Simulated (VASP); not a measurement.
# TlNi2S2 (series) (I4/mmm) in VASP: further runs

Runs on TlNi2S2 (series). Level: PBEsol+D3(BJ). Tasks: single point.

All numbers are computed with VASP 6.6.1; they aren't measurements. Logs are shortened: lines on timing, memory, paths and dates and some standing lists are left out, and cuts for length are marked.

## Step 1: The cell of the first run

It takes space group I4/mmm (No. 139, tetragonal). Conventional cell: a = 3.792 Å, b = 3.792 Å, c = 12.770 Å, α = 90.00°, β = 90.00°, γ = 90.00°. Tl (site symmetry 4/mmm) is surrounded by 8 S at 3.22 Å. Around Ni (site symmetry -4m2) lie 4 S at 2.36 Å and 4 Ni at 2.68 Å. Around S (site symmetry 4mm) lie 4 Ni at 2.36 Å.

## Step 2: Single point, PBEsol+D3(BJ) (cutoff)

INCAR

```
ALGO     = Normal         # electronic algorithm
EDIFF    = 1E-6           # SCF threshold, eV
ENCUT    = 520            # plane-wave cutoff, eV
GGA      = PS             # functional
ISIF     = 2              # what is computed and relaxed
ISMEAR   = 0              # smearing method
IVDW     = 12             # dispersion correction
LASPH    = True           # aspherical terms in the spheres
LCHARG   = False          # write CHGCAR
LREAL    = False          # projectors in reciprocal space
LWAVE    = False          # write WAVECAR
NBANDS   = 30             # bands
NELM     = 100            # most SCF steps
PREC     = Accurate       # precision mode
SIGMA    = 0.1            # smearing width, eV
```

KPOINTS

```
k-points
0
Gamma
  10 10 10
```

POSCAR

```
TlNi2S2
1.0
   -1.8960000000      1.8960000000      6.3850000000
    1.8960000000     -1.8960000000      6.3850000000
    1.8960000000      1.8960000000     -6.3850000000
Tl Ni S
1 2 2
Direct
    0.0000000000      0.0000000000      0.0000000000
    0.7500000000      0.2500000000      0.5000000000
    0.2500000000      0.7500000000      0.5000000000
    0.3600000000      0.3600000000      0.0000000000
    0.6400000000      0.6400000000      0.0000000000
```

Potentials or basis: VASP PAW PBE potentials, release 64 (Tl_d, Ni, S).

Run with:

```sh
$ cat potpaw_PBE.64/Tl_d/POTCAR potpaw_PBE.64/Ni/POTCAR potpaw_PBE.64/S/POTCAR > POTCAR
$ mpirun -np 1 vasp_std > vasp.out
```

OUTCAR:

```text
EDIFF = 1E-6
   ENCUT = 520
   GGA = PS
   ISIF = 2
   ISMEAR = 0
   IVDW = 12
   LASPH = True
   LREAL = False
   NELM = 100
   PREC = Accurate
 IVDW          = 12

 ion  position               nearest neighbor table
   1  0.000  0.000  0.000-   5 3.22   5 3.22   4 3.22   5 3.22   4 3.22   4 3.22   5 3.22   4 3.22

   2  0.750  0.250  0.500-   4 2.36   5 2.36   4 2.36   5 2.36   3 2.68   3 2.68   3 2.68   3 2.68

   3  0.250  0.750  0.500-   4 2.36   5 2.36   4 2.36   5 2.36   2 2.68   2 2.68   2 2.68   2 2.68

   4  0.360  0.360  0.000-   2 2.36   3 2.36   3 2.36   2 2.36   1 3.22   1 3.22   1 3.22   1 3.22

   5  0.640  0.640  0.000-   3 2.36   2 2.36   2 2.36   3 2.36   1 3.22   1 3.22   1 3.22   1 3.22

  LATTYP: Found a body centered tetragonal cell.
 ALAT       =     3.7920000000
 C/A-ratio  =     3.3676160338

  Lattice vectors:

 A1 = (  -1.8960000000,   1.8960000000,   6.3850000000)
 A2 = (   1.8960000000,  -1.8960000000,   6.3850000000)
 A3 = (   1.8960000000,   1.8960000000,  -6.3850000000)

Analysis of symmetry for initial positions (statically):
=====================================================================
 Subroutine PRICEL returns:
 Original cell was already a primitive cell.

 Routine SETGRP: Setting up the symmetry group for a
 body centered tetragonal supercell.

 Subroutine GETGRP returns: Found 16 space group operations
 (whereof 16 operations were pure point group operations)
 out of a pool of 16 trial point group operations.

The static configuration has the point symmetry D_4h.

Analysis of symmetry for dynamics (positions and initial velocities):
=====================================================================
 Subroutine PRICEL returns:
 Original cell was already a primitive cell.

 Routine SETGRP: Setting up the symmetry group for a
 body centered tetragonal supercell.

 Subroutine GETGRP returns: Found 16 space group operations
 (whereof 16 operations were pure point group operations)
 out of a pool of 16 trial point group operations.

The dynamic configuration has the point symmetry D_4h.

 Subroutine INISYM returns: Found 16 space group operations
 (whereof 16 operations are pure point group operations),
 and found     1 'primitive' translations

----------------------------------------------------------------------------------------

                                     Primitive cell

  volume of cell :      91.8116

  direct lattice vectors                    reciprocal lattice vectors
    -1.896000000  1.896000000  6.385000000     0.000000000  0.263713080  0.078308536
     1.896000000 -1.896000000  6.385000000     0.263713080  0.000000000  0.078308536
     1.896000000  1.896000000 -6.385000000     0.263713080  0.263713080  0.000000000

  length of vectors
     6.925161153  6.925161153  6.925161153     0.275094194  0.275094194  0.372946615

  position of ions in fractional coordinates (direct lattice)
     0.000000000  0.000000000  0.000000000
     0.750000000  0.250000000  0.500000000
     0.250000000  0.750000000  0.500000000
     0.360000000  0.360000000  0.000000000
     0.640000000  0.640000000  0.000000000

  ion indices of the primitive-cell ions
   primitive index   ion index
                 1           1
                 2           2
                 3           3
                 4           4
                 5           5

----------------------------------------------------------------------------------------

 KPOINTS: k-points

Automatic generation of k-mesh.
 Grid dimensions read from file:
 generate k-points for:   10   10   10

 Generating k-lattice:

  Cartesian coordinates                     Fractional coordinates (reciprocal lattice)
     0.000000000  0.026371308  0.007830854     0.100000000  0.000000000 -0.000000000
     0.026371308  0.000000000  0.007830854     0.000000000  0.100000000 -0.000000000
     0.026371308  0.026371308  0.000000000     0.000000000  0.000000000  0.100000000

  Length of vectors
     0.027509419  0.027509419  0.037294661

  Shift w.r.t. Gamma in fractional coordinates (k-lattice)
     0.000000000  0.000000000  0.000000000

 Subroutine IBZKPT returns following result:
 ===========================================

 Found    102 irreducible k-points:

 Following reciprocal coordinates:
            Coordinates               Weight
  0.000000  0.000000  0.000000      1.000000
  0.100000  0.000000 -0.000000      8.000000
  0.200000  0.000000 -0.000000      8.000000
  0.300000 -0.000000  0.000000      8.000000
  0.400000 -0.000000  0.000000      8.000000
  0.500000  0.000000 -0.000000      4.000000
[... 16 lines left out ...]
  0.300000  0.300000  0.000000      8.000000
  0.400000  0.300000  0.000000     16.000000
 [... further k-points ...]
   k-points           NKPTS =    102   k-points in BZ     NKDIM =    102   number of bands    NBANDS=     30
   number of dos      NEDOS =    301   number of ions     NIONS =      5
   total plane-waves  NPLWV = 157464
   dimension x,y,z NGX =    54 NGY =   54 NGZ =   54
   dimension x,y,z NGXF=   108 NGYF=  108 NGZF=  108
   ions per type =               1   2   2
   NGX,Y,Z   is equivalent  to a cutoff of  12.96, 12.96, 12.96 a.u.
   NGXF,Y,Z  is equivalent  to a cutoff of  25.93, 25.93, 25.93 a.u.
 SYSTEM =  unknown system
   PREC   = accura    normal or accurate (medium, high low for compatibility)
   ISTART =      0    job   : 0-new  1-cont  2-samecut
   ICHARG =      2    charge: 1-file 2-atom 10-const
   ISPIN  =      1    spin polarized calculation?
   LNONCOLLINEAR =      F non collinear calculations
   LSORBIT =      F    spin-orbit coupling
   LASPH  =      T    aspherical Exc in radial PAW
   ENCUT  =  520.0 eV  38.22 Ry    6.18 a.u.  12.88 12.88 12.88*2*pi/ulx,y,z
   NELM   =    100;   NELMIN=  2; NELMDL= -5     # of ELM steps
   EDIFF  = 0.1E-05   stopping-criterion for ELM
   LREAL  =      F    real-space projection
   EDIFFG = 0.1E-04   stopping-criterion for IOM
   NSW    =      0    number of steps for IOM
   IBRION =     -1    ionic relax: 0-MD 1-quasi-New 2-CG
   NFREE  =      0    steps in history (QN), initial steepest desc. (CG)
   ISIF   =      2    stress and relaxation
   ISYM   =      2    0-nonsym 1-usesym 2-fastsym
   POTIM  = 0.5000    time-step for ionic-motion
   TEBEG  =    0.0;   TEEND  =   0.0 temperature during run
   PSTRESS=    0.0 pullay stress
   NELECT =      45.0000    total number of electrons
   NUPDOWN=      -1.0000    fix difference up-down
   EMIN   =  10.00;   EMAX   =-10.00  energy-range for DOS
   EFERMI =   0.00;   METHOD = LEGACY
   ISMEAR =     0;   SIGMA  =   0.10  broadening in eV -4-tet -1-fermi 0-gaus
   EFERMI_NEDOS =   21; number of points for ismear=-14 and -15
   IALGO  =     38    algorithm
   IMIX   =      4    mixing-type and parameters
     AMIX     =   0.40;   BMIX     =  1.00
     AMIX_MAG =   1.60;   BMIX_MAG =  1.00
  volume/ion in A,a.u.               =      18.36       123.92
  Fermi-wavevector in a.u.,A,eV,Ry     =   1.290763  2.439188 22.668244  1.666069
  Thomas-Fermi vector in A             =   2.422574
   LORBIT       =      0    0 simple, 1 ext, 2 COOP (PROOUT), +10 PAW based schemes
   GGA     = PS    functional components
   LHFCALC =     F    Hartree Fock is set to
   AEXX    =    0.0000 exact exchange contribution
   IVDW    =    12    specifies the selected vdW correction
   LEPSILON=     F    determine dielectric tensor
   LRPA    =     F    only Hartree local field effects (RPA)
 non-spin polarized calculation
 Gauss-broadening in eV      SIGMA  =   0.10
  energy-cutoff  :      520.00
  volume of cell :       91.81
 maximum number of plane-waves:      2491
 NGX is ok and might be reduce to    54
   NGX = 25   NGY = 25   NGZ = 25

 number of electron      45.0000000 magnetization

 Free energy of the ion-electron system (eV)
  ---------------------------------------------------
  ext. energy  EPLUGINS =         0.00000000
  ---------------------------------------------------
  free energy    TOTEN  =       -25.01355855 eV

  energy without entropy =      -24.98211214  energy(sigma->0) =      -24.99783535

 E-fermi :   6.3349     XC(G=0): -10.8369

 val. band max:        6.3334613199   @ k =  -0.4000   0.4000   0.1000
 cond. band min:       6.3364606117   @ k =  -0.2000   0.5000   0.1000
 fundamental gap:      0.0029992918
 Fermi energy:         6.3349412667

 k-point     1 :       0.0000    0.0000    0.0000
  band No.  band energies     occupation
      1      -7.8968      2.00000
      2      -6.8537      2.00000
      3      -4.8274      2.00000
      4      -4.7326      2.00000
      5      -4.6181      2.00000
      6      -4.6181      2.00000
[... 22 lines left out ...]
     29      12.1975      0.00000
     30      12.1975      0.00000

 k-point     2 :       0.1000    0.0000   -0.0000
  band No.  band energies     occupation
      1      -7.8399      2.00000
      2      -6.8548      2.00000
      3      -4.8134      2.00000
      4      -4.7211      2.00000
      5      -4.6159      2.00000
      6      -4.6114      2.00000
[... 22 lines left out ...]
     29      12.0903      0.00000
     30      12.5491      0.00000

 k-point     3 :       0.2000    0.0000   -0.0000
  band No.  band energies     occupation
      1      -7.6808      2.00000
      2      -6.8600      2.00000
      3      -4.7862      2.00000
      4      -4.6831      2.00000
      5      -4.6100      2.00000
      6      -4.5955      2.00000
[... 22 lines left out ...]
     29      12.0482      0.00000
     30      12.4351      0.00000

 k-point     4 :       0.3000   -0.0000    0.0000
  band No.  band energies     occupation
      1      -7.4554      2.00000
      2      -6.8767      2.00000
      3      -4.7659      2.00000
      4      -4.6271      2.00000
      5      -4.6263      2.00000
      6      -4.6028      2.00000
[... 22 lines left out ...]
     29      12.3973      0.00000
     30      12.5586      0.00000

 k-point     5 :       0.4000   -0.0000    0.0000
  band No.  band energies     occupation
      1      -7.2229      2.00000
      2      -6.9219      2.00000
      3      -4.7545      2.00000
      4      -4.6509      2.00000
      5      -4.5969      2.00000
      6      -4.5833      2.00000
[... 22 lines left out ...]
     29      11.8647      0.00000
     30      12.5348      0.00000
[... 526 lines left out ...]
     29      11.8504      0.00000
     30      12.6359      0.00000

 k-point    22 :      -0.2000    0.2000    0.0000
  band No.  band energies     occupation
      1      -7.5166      2.00000
      2      -6.7952      2.00000
      3      -4.7131      2.00000
      4      -4.6720      2.00000
      5      -4.6593      2.00000
      6      -4.6187      2.00000
[... 22 lines left out ...]
     29      12.0254      0.00000
     30      12.1056      0.00000

 k-point    23 :       0.3000    0.3000    0.0000
  band No.  band energies     occupation
      1      -7.0957      2.00000
      2      -6.8074      2.00000
      3      -4.6941      2.00000
      4      -4.6429      2.00000
      5      -4.6108      2.00000
      6      -4.6015      2.00000
[... 22 lines left out ...]
     29      12.7414      0.00000
     30      12.8269      0.00000

 k-point    24 :       0.4000    0.3000    0.0000
  band No.  band energies     occupation
      1      -6.9412      2.00000
      2      -6.7829      2.00000
      3      -4.6992      2.00000
      4      -4.6333      2.00000
      5      -4.6283      2.00000
      6      -4.6058      2.00000
[... 22 lines left out ...]
     29      12.7695      0.00000
     30      13.1137      0.00000

 [... further k-points ...]

------------------------ aborting loop because EDIFF is reached ----------------------------------------

 Edisp (eV)   -1.60216

 E8    (eV) :    -1.0481

  FORCE on cell =-STRESS in cart. coord.  units (eV):
  Direction    XX          YY          ZZ          XY          YZ          ZX
  --------------------------------------------------------------------------------------
  -------------------------------------------------------------------------------------
  Total      -6.64699    -6.64699    -7.17863     0.00000     0.00000     0.00000
  in kB    -115.99476  -115.99476  -125.27211     0.00000     0.00000     0.00000
  external pressure =     -119.09 kB  Pullay stress =        0.00 kB

 VOLUME and BASIS-vectors are now :
 -----------------------------------------------------------------------------
  energy-cutoff  :      520.00
  volume of cell :       91.81
      direct lattice vectors                 reciprocal lattice vectors
    -1.896000000  1.896000000  6.385000000     0.000000000  0.263713080  0.078308536
     1.896000000 -1.896000000  6.385000000     0.263713080  0.000000000  0.078308536
     1.896000000  1.896000000 -6.385000000     0.263713080  0.263713080  0.000000000

 POSITION                                       TOTAL-FORCE (eV/Angst)
 -----------------------------------------------------------------------------------
      0.00000      0.00000      0.00000        -0.000000     -0.000000      0.000000
      0.00000      1.89600      3.19250        -0.000000     -0.000000     -0.000000
      1.89600      0.00000      3.19250        -0.000000     -0.000000      0.000000
      0.00000      0.00000      4.59720         0.000000      0.000000     -1.950347
      0.00000      0.00000      8.17280         0.000000      0.000000      1.950347
 -----------------------------------------------------------------------------------
    total drift:                               -0.000000      0.000000      0.000000

  FREE ENERGIE OF THE ION-ELECTRON SYSTEM (eV)
  ---------------------------------------------------
  free  energy   TOTEN  =       -26.6157154162 eV

  energy  without entropy=      -26.5842690061  energy(sigma->0) =      -26.59999221
```

Run time: 11 min. Hardware: 1 thread of Intel Xeon Platinum 8488C (Sapphire Rapids), shared host; peak memory 0.55 GiB.

What came out:

```
Free energy                : -26.6157 eV
Pressure                   : -11.9 GPa
Largest force              : 1.950 eV/Å
Band gap on the k mesh     : none (metal or under the smearing width)
Dispersion energy per atom : -0.320 eV
```

Forces on the atoms (eV/Å):
```
Tl   0.000  0.000  0.000
Ni   0.000  0.000  0.000
Ni   0.000  0.000  0.000
S    0.000  0.000 -1.950
S    0.000  0.000  1.950
```

Caveat: the PAW data sets were made with another functional, which shifts forces and pressure a little; the run has no spin polarisation; pairwise dispersion overbinds metals, which lowers pressure and volume. Spin polarisation is off, so any magnetic state and its effect on volume and gap are missing.

(Part 1 of 2 ends here.)
